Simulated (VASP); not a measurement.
# Ca4Mg3C8O24 (a cell with a defect) in VASP: notebook, part 2 of 3

VASP 6.6.1. Earlier steps stand in the parts before.

## 3. Single point, LDA

INCAR reads:

```
ALGO     = Normal         # electronic algorithm
EDIFF    = 1E-6           # SCF threshold, eV
ENCUT    = 520            # plane-wave cutoff, eV
GGA_COMPAT= False        
ISIF     = 2              # what is computed and relaxed
ISMEAR   = -1             # smearing method
LASPH    = True           # aspherical terms in the spheres
LCHARG   = False          # write CHGCAR
LREAL    = Auto         
LWAVE    = False          # write WAVECAR
NBANDS   = 136            # bands
NELECT   = 224.0        
NELM     = 120            # most SCF steps
PREC     = Accurate       # precision mode
SIGMA    = 0.05           # smearing width, eV
```

KPOINTS reads:

```
k-points
0
Gamma
  1 1 1
```

POSCAR reads:

```
Ca4Mg3C8O24
1.0
   -4.8069000000     -2.7752650000      5.3340000000
    4.8069000000     -2.7752650000      5.3340000000
    0.0000000000      5.5505300000      5.3340000000
Ca Mg C O
4 3 8 24
Direct
   -0.0358256383      0.0205100458     -0.0069191281
    0.4963881493      0.4934756693     -0.0172353972
    0.5110117665     -0.0091779608      0.5320432097
   -0.0108654031      0.4951363860      0.5444129316
    0.5170703783      0.5062942023      0.4730733647
    0.0450640135     -0.0281640545      0.4832875175
    0.0061022928      0.5030961974      0.0038123834
    0.2291641679      0.2606189517      0.2691595126
    0.7758140405      0.7527222350      0.7615837094
    0.7550646175      0.7597037820      0.2376500482
    0.2495235015      0.2619847551      0.7304115034
    0.7340520914      0.2705100997      0.7313583188
    0.2301403553      0.7265933708      0.2448035817
    0.2501688550      0.7225523038      0.7424082001
    0.7776613272      0.2543302822      0.2659836437
    0.6312397074      0.4379758575      0.7003757362
    0.7536992325      0.6122567228      0.3694583678
    0.3807185102      0.7190030595      0.6000722061
    0.3681617419      0.6092110668      0.2534295910
    0.2816136525      0.3977175864      0.5965780224
    0.6580608045      0.2610065700      0.4016112907
    0.1273314314      0.8637936003      0.7564565206
    0.2396872587      0.1202963831      0.4128884992
    0.8890740340      0.2278370621      0.6120540332
    0.9153356371      0.1173369270      0.2531542075
    0.7995172574      0.8762611048      0.6166850799
    0.1115269149      0.7481950378      0.3884595246
    0.0828382269      0.3618330052      0.2750513026
    0.2472156190      0.5874972974      0.8664306907
    0.8631603171      0.7494695809      0.0800960113
    0.9037809035      0.6223937309      0.7909044806
    0.7621168713      0.3720525887      0.1296850582
    0.0855581308      0.2726225590      0.8616918262
    0.6483025579      0.9039974964      0.2559114193
    0.6986285505      0.1732795730      0.8808665296
    0.3544500455      0.2721932896      0.1316993720
    0.3666162009      0.1254212519      0.7341342757
    0.2018067390      0.8302991145      0.1003088447
    0.6231257036      0.7598666385      0.8740192815
```

Potentials or basis: VASP PAW LDA potentials, release 64 (Ca_sv, Mg, C, O).

Launch:

```
$ cat potpaw_LDA.64/Ca_sv/POTCAR potpaw_LDA.64/Mg/POTCAR potpaw_LDA.64/C/POTCAR potpaw_LDA.64/O/POTCAR > POTCAR
$ mpirun -np 1 vasp_gam > vasp.out
```

It took 2.9 min on 1 thread of AMD EPYC 7R13, shared host; peak memory 0.35 GiB.

Results (log left out):

* Free energy: -306.3185 eV
* Largest force: 4.819 eV/Å

Forces in eV/Å, atoms in the order of the input:
```
Ca  -0.227 -0.289 -0.561
Ca  -0.766 -0.093  1.014
Ca  -1.358 -1.015 -0.927
Ca   0.199 -0.438 -0.842
Mg   0.221  0.107  0.038
Mg   1.513  0.710  0.291
Mg  -0.126  0.847  0.017
C   -4.377  0.782 -0.549
C    2.865  1.277 -0.191
C   -1.433  0.123 -1.259
C    2.387  0.606  0.457
C   -0.711 -2.462  1.055
C    2.489 -0.902  0.084
C    0.930 -1.982  0.245
C   -3.247 -0.288 -0.804
O   -2.302 -0.101 -0.809
O    1.056 -1.446  0.050
O    0.883  0.365  0.461
O   -3.773  0.188  0.624
O    0.769  1.772 -0.385
O    1.444  3.268 -0.080
O    0.140 -1.256 -0.618
O   -0.025 -1.737  0.058
O    1.911  2.132 -0.149
O    0.640  1.308  0.667
O   -0.101  0.297 -0.031
O    0.348  1.656  0.204
O    4.762 -0.739  0.057
O   -0.837  2.097 -0.517
O   -0.814  1.785  0.764
O   -1.593 -0.294 -0.280
O    1.495 -3.761  0.039
O   -1.729 -3.850  1.060
O    0.713  0.285  0.614
O   -0.266  0.723 -0.111
O   -0.301  0.882  0.486
O   -0.294  2.100  0.687
O    0.068 -1.031 -0.209
O   -0.551 -1.624 -0.644
```

Levels at points of the mesh, in eV from the Fermi level:
| k point | band 109 | band 110 | band 111 | band 112 | band 113 | band 114 | band 115 | band 116 |
| --- | --- | --- | --- | --- | --- | --- | --- | --- |
| (0.00, 0.00, 0.00) | -1.59 | -1.57 | -1.46 | -1.36 | 3.22 | 3.59 | 3.65 | 3.78 |

Caveat: the k points lie up to 0.85 Å⁻¹ apart, too coarse for converged energies, forces and pressures; the cell carries a net charge on a neutralising background, which shifts energy and pressure; the cell is charged against a uniform background, so pressure and absolute levels hang on convention; the atoms stand as in a frame of molecular dynamics.

## 4. Single point, LDA

INCAR reads:

```
ALGO = Normal ; EDIFF = 1E-6
ENCUT = 520 ; GGA = CA
GGA_COMPAT = False ; ISIF = 2
ISMEAR = -1 ; LASPH = True
LCHARG = True ; LELF = True
LREAL = Auto ; LVHAR = True
LWAVE = False ; NBANDS = 136
NELECT = 224.0 ; NELM = 120
PREC = Accurate ; SIGMA = 0.05
```

KPOINTS is that of step 3.

POSCAR reads:

```
Ca4Mg3C8O24
1.0
   -4.8069000000     -2.7752650000      5.3340000000
    4.8069000000     -2.7752650000      5.3340000000
    0.0000000000      5.5505300000      5.3340000000
Ca Mg C O
4 3 8 24
Direct
    0.0250946570     -0.0077955633     -0.0208611485
    0.5450397286      0.4896610022     -0.0094101421
    0.4739930770     -0.0031959638      0.4933198722
   -0.0239151802      0.5119395287      0.5020956365
    0.4901310944      0.4760887802      0.4850737137
    0.0106933017     -0.0107342295      0.4893922589
    0.0154665967      0.4814425895      0.0090900639
    0.2515559854      0.2431930072      0.2556259606
    0.7276110922      0.7488305892      0.7364192110
    0.7601679151      0.7778300258      0.2486162323
    0.2338375561      0.2640025273      0.7496289830
    0.7574367847      0.2713230732      0.7541047840
    0.2468574086      0.7582264823      0.2701317071
    0.2550635349      0.6983221839      0.7318036326
    0.7544083939      0.2690019990      0.2715839828
    0.6353874552      0.3990813120      0.6875784769
    0.7355411353      0.6633324353      0.3899528261
    0.3612891407      0.7079366682      0.5783744911
    0.3865340332      0.6064054680      0.2697526623
    0.2217798891      0.4035186397      0.6350689252
    0.5956892155      0.2713013564      0.3840405492
    0.1297621992      0.8434446141      0.7379667900
    0.2176933309      0.1135097614      0.3921564878
    0.9090206655      0.2024530232      0.6582675937
    0.8822737126      0.1256530215      0.2814620924
    0.7909027309      0.8583266424      0.6024016728
    0.1185132068      0.7455701458      0.4169440190
    0.1031768614      0.3754521324      0.2541419098
    0.2662071163      0.5828561001      0.8778396707
    0.8973869203      0.7360979398      0.1217457361
    0.8429530057      0.6059603494      0.7995305894
    0.7765930675      0.4119713778      0.1615667883
    0.1157241375      0.2478675147      0.9100866380
    0.6733311373      0.9316889147      0.2435363784
    0.7321141773      0.2092408078      0.9162565634
    0.3879844267      0.2617908300      0.1500935096
    0.3547457346      0.1346870689      0.7109421496
    0.2407748388      0.8781294748      0.1265025105
    0.5590567843      0.7649275118      0.7926823705
```

Potentials or basis: VASP PAW LDA potentials, release 64 (Ca_sv, Mg, C, O).

Launch:

```
$ cat potpaw_LDA.64/Ca_sv/POTCAR potpaw_LDA.64/Mg/POTCAR potpaw_LDA.64/C/POTCAR potpaw_LDA.64/O/POTCAR > POTCAR
$ mpirun -np 1 vasp_gam > vasp.out
```

OUTCAR:

```text
EDIFF = 1E-6
   ENCUT = 520
   GGA = CA
   ISIF = 2
   ISMEAR = -1
   LASPH = True
   LREAL = Auto
   NELECT = 224.0
   NELM = 120
   PREC = Accurate

 ion  position               nearest neighbor table
   1  0.025  0.992  0.979-  38 2.14  33 2.15  22 2.30  30 2.34  35 2.56
   2  0.545  0.490  0.991-  36 2.32  39 2.33  32 2.34  29 2.40  35 2.42  19 2.48  16 2.49
   3  0.474  0.997  0.493-  37 2.11  23 2.21  34 2.26  21 2.41  18 2.47
   4  0.976  0.512  0.502-  17 2.20  27 2.21  20 2.26  28 2.30  31 2.49  24 2.53
   5  0.490  0.476  0.485-  21 1.86  19 1.97  16 2.03  18 2.04  20 2.26  17 2.51  15 2.76
   6  0.011  0.989  0.489-  23 1.96  27 2.02  25 2.04  26 2.09  24 2.22  22 2.27  13 2.80
   7  0.015  0.481  0.009-  33 2.04  32 2.06  28 2.08  29 2.19  31 2.23  30 2.24
   8  0.252  0.243  0.256-  36 1.19  23 1.30  28 1.35
   9  0.728  0.749  0.736-  26 1.26  39 1.26  31 1.33
  10  0.760  0.778  0.249-  34 1.22  17 1.25  30 1.31
  11  0.234  0.264  0.750-  20 1.23  37 1.24  33 1.36
  12  0.757  0.271  0.754-  35 1.22  16 1.30  24 1.31
  13  0.247  0.758  0.270-  38 1.28  27 1.33  19 1.40   6 2.80
  14  0.255  0.698  0.732-  29 1.28  18 1.28  22 1.31
  15  0.754  0.269  0.272-  32 1.25  25 1.31  21 1.33   5 2.76
  16  0.635  0.399  0.688-  12 1.30   5 2.03   2 2.49
[... 270 lines left out ...]
      4     -36.0232      2.00000
      5     -21.1425      2.00000
      6     -20.8981      2.00000
[... 116 lines left out ...]
    123       8.0909      0.00000
    124       8.1232      0.00000
 [bands above 124 left out]

------------------------ aborting loop because EDIFF is reached ----------------------------------------

  FORCE on cell =-STRESS in cart. coord.  units (eV):
  Direction    XX          YY          ZZ          XY          YZ          ZX
  --------------------------------------------------------------------------------------
  -------------------------------------------------------------------------------------
  Total       12.2052142     15.7481557     19.4919261     -6.0355580     -0.2229090      1.5041002
  in kB       45.8017614     59.0971413     73.1461600    -22.6492697     -0.8364971      5.6443449
  external PRESSURE =      59.3483543 kB  Pullay stress =       0.0000000 kB

 VOLUME and BASIS-vectors are now :
 -----------------------------------------------------------------------------
  energy-cutoff  :      520.00
  volume of cell :      426.95
      direct lattice vectors                 reciprocal lattice vectors
    -4.806900000 -2.775265000  5.334000000    -0.104017142 -0.060054325  0.062492188
     4.806900000 -2.775265000  5.334000000     0.104017142 -0.060054325  0.062492188
     0.000000000  5.550530000  5.334000000     0.000000000  0.120108650  0.062492188

 POSITION                                       TOTAL-FORCE (eV/Angst)
 -----------------------------------------------------------------------------------
      4.64880      2.61147     10.64900         0.945878      0.563184     -1.322116
     -0.26620      2.62673     10.80290         0.401660      0.094076     -0.277507
      2.51310     -1.34367     10.47660        -1.940483      0.087494      0.069219
     -2.23110     -1.34277     10.61530        -0.196196      0.378539     -0.463336
     -0.06750      0.01090      7.74120         1.459149      0.259638      1.319323
      4.70390     -0.05876      7.94420         0.564227      1.174390      0.077987
[... 31 lines left out ...]
      3.06370     -2.40310      6.64300        -1.178557      2.300982      1.059791
      0.98960      0.72540     11.29030        -0.275693      0.507006      0.496185
 -----------------------------------------------------------------------------------
    total drift:                                0.007341     -0.020757     -0.003313

  FREE ENERGIE OF THE ION-ELECTRON SYSTEM (eV)
  ---------------------------------------------------
  free  energy   TOTEN  =      -305.9573080795 eV

  energy  without entropy=     -305.9573080794  energy(sigma->0) =     -305.95730808
```

OSZICAR:

```text
N       E                     dE             d eps       ncg     rms          rms(c)
DAV:   1     0.276123996380E+04    0.27612E+04   -0.13584E+05   272   0.171E+03
DAV:   2    -0.315134159343E+02   -0.27928E+04   -0.26564E+04   352   0.467E+02
DAV:   3    -0.323359422950E+03   -0.29185E+03   -0.28968E+03   320   0.166E+02
DAV:   4    -0.334811035780E+03   -0.11452E+02   -0.11403E+02   384   0.293E+01
DAV:   5    -0.335581552132E+03   -0.77052E+00   -0.77011E+00   464   0.620E+00    0.356E+01
DAV:   6    -0.307323968394E+03    0.28258E+02   -0.12345E+02   312   0.301E+01    0.132E+01
DAV:   7    -0.306470127155E+03    0.85384E+00   -0.67213E+00   336   0.805E+00    0.745E+00
DAV:   8    -0.305994186899E+03    0.47594E+00   -0.18927E+00   336   0.444E+00    0.176E+00
DAV:   9    -0.305955040961E+03    0.39146E-01   -0.26127E-01   336   0.169E+00    0.609E-01
DAV:  10    -0.305956899786E+03   -0.18588E-02   -0.47974E-02   344   0.687E-01    0.254E-01
DAV:  11    -0.305957138213E+03   -0.23843E-03   -0.58678E-03   376   0.288E-01    0.134E-01
DAV:  12    -0.305957240537E+03   -0.10232E-03   -0.86992E-04   312   0.104E-01    0.676E-02
DAV:  13    -0.305957298629E+03   -0.58092E-04   -0.33185E-04   376   0.698E-02    0.177E-02
DAV:  14    -0.305957306244E+03   -0.76148E-05   -0.50009E-05   344   0.265E-02    0.108E-02
DAV:  15    -0.305957307699E+03   -0.14553E-05   -0.15758E-05   336   0.139E-02    0.556E-03
DAV:  16    -0.305957308079E+03   -0.37995E-06   -0.21648E-06   200   0.759E-03
   1 F= -.30595731E+03 E0= -.30595731E+03  d E =-.514686E-10
```

stdout:

```text
POSCAR found type information on POSCAR CaMgC O
 POSCAR found :  4 types and      39 ions
 scaLAPACK will be used
 LDA part: xc-table for (Slater(with rela. corr.)+CA(PZ))
 , standard interpolation
 POSCAR, INCAR and KPOINTS ok, starting setup
 FFT: planning ... GRIDC
 FFT: planning ... GRID_SOFT
 FFT: planning ... GRID
 WAVECAR not read
 entering main loop
 the old and the new charge density differ
 old charge density:   222.00000 new  224.00000
    0.356E+01
```

Wall time 3.1 min (1 thread of AMD EPYC 7R13, shared host); peak memory 0.35 GiB.

Results:

```yaml
Free_energy: -305.9573 eV
Largest_force: 6.054 eV/Å
```

Forces in eV/Å, atoms in the order of the input:
```
Ca   0.946  0.563 -1.322
Ca   0.402  0.094 -0.278
Ca  -1.940  0.087  0.069
Ca  -0.196  0.379 -0.463
Mg   1.459  0.260  1.319
Mg   0.564  1.174  0.078
Mg   0.698  0.204  0.703
C    5.137  3.107 -0.775
C   -0.912  0.112 -0.110
C   -1.651 -1.232  0.436
C   -0.813  3.232 -0.178
C   -0.596 -1.376 -1.481
C   -3.063  0.407 -1.803
C    2.297 -1.390  1.331
C   -1.807  2.242 -0.133
O   -0.427 -0.476  0.143
O   -1.138  3.250 -1.351
O   -2.053  0.916  0.497
O    3.323 -0.860  0.110
O    2.442 -2.432  0.558
O   -2.337 -0.938 -0.318
O    0.707  0.415 -0.263
O   -1.594 -0.460  0.027
O    0.533 -1.269 -0.496
O    1.664 -0.196  0.228
O    0.933 -1.296  0.966
O    0.432 -3.227 -0.157
O   -0.440 -1.044  0.057
O   -0.439  0.303 -0.754
O   -0.404 -0.906 -0.468
O   -0.090  0.770 -0.136
O    0.368 -1.411 -0.195
O    0.095 -2.781  0.791
O    2.789 -1.153 -0.375
O   -0.075  2.825  1.395
O   -2.333 -2.189  0.377
O   -1.024  1.487  0.414
O   -1.179  2.301  1.060
O   -0.276  0.507  0.496
```

Caveat: the k points lie up to 0.85 Å⁻¹ apart, too coarse for converged energies, forces and pressures; the cell carries a net charge on a neutralising background, which shifts energy and pressure; the cell is charged against a uniform background, so pressure and absolute levels hang on convention; the atoms stand as in a frame of molecular dynamics.

(Continued in part 3 of 3.)
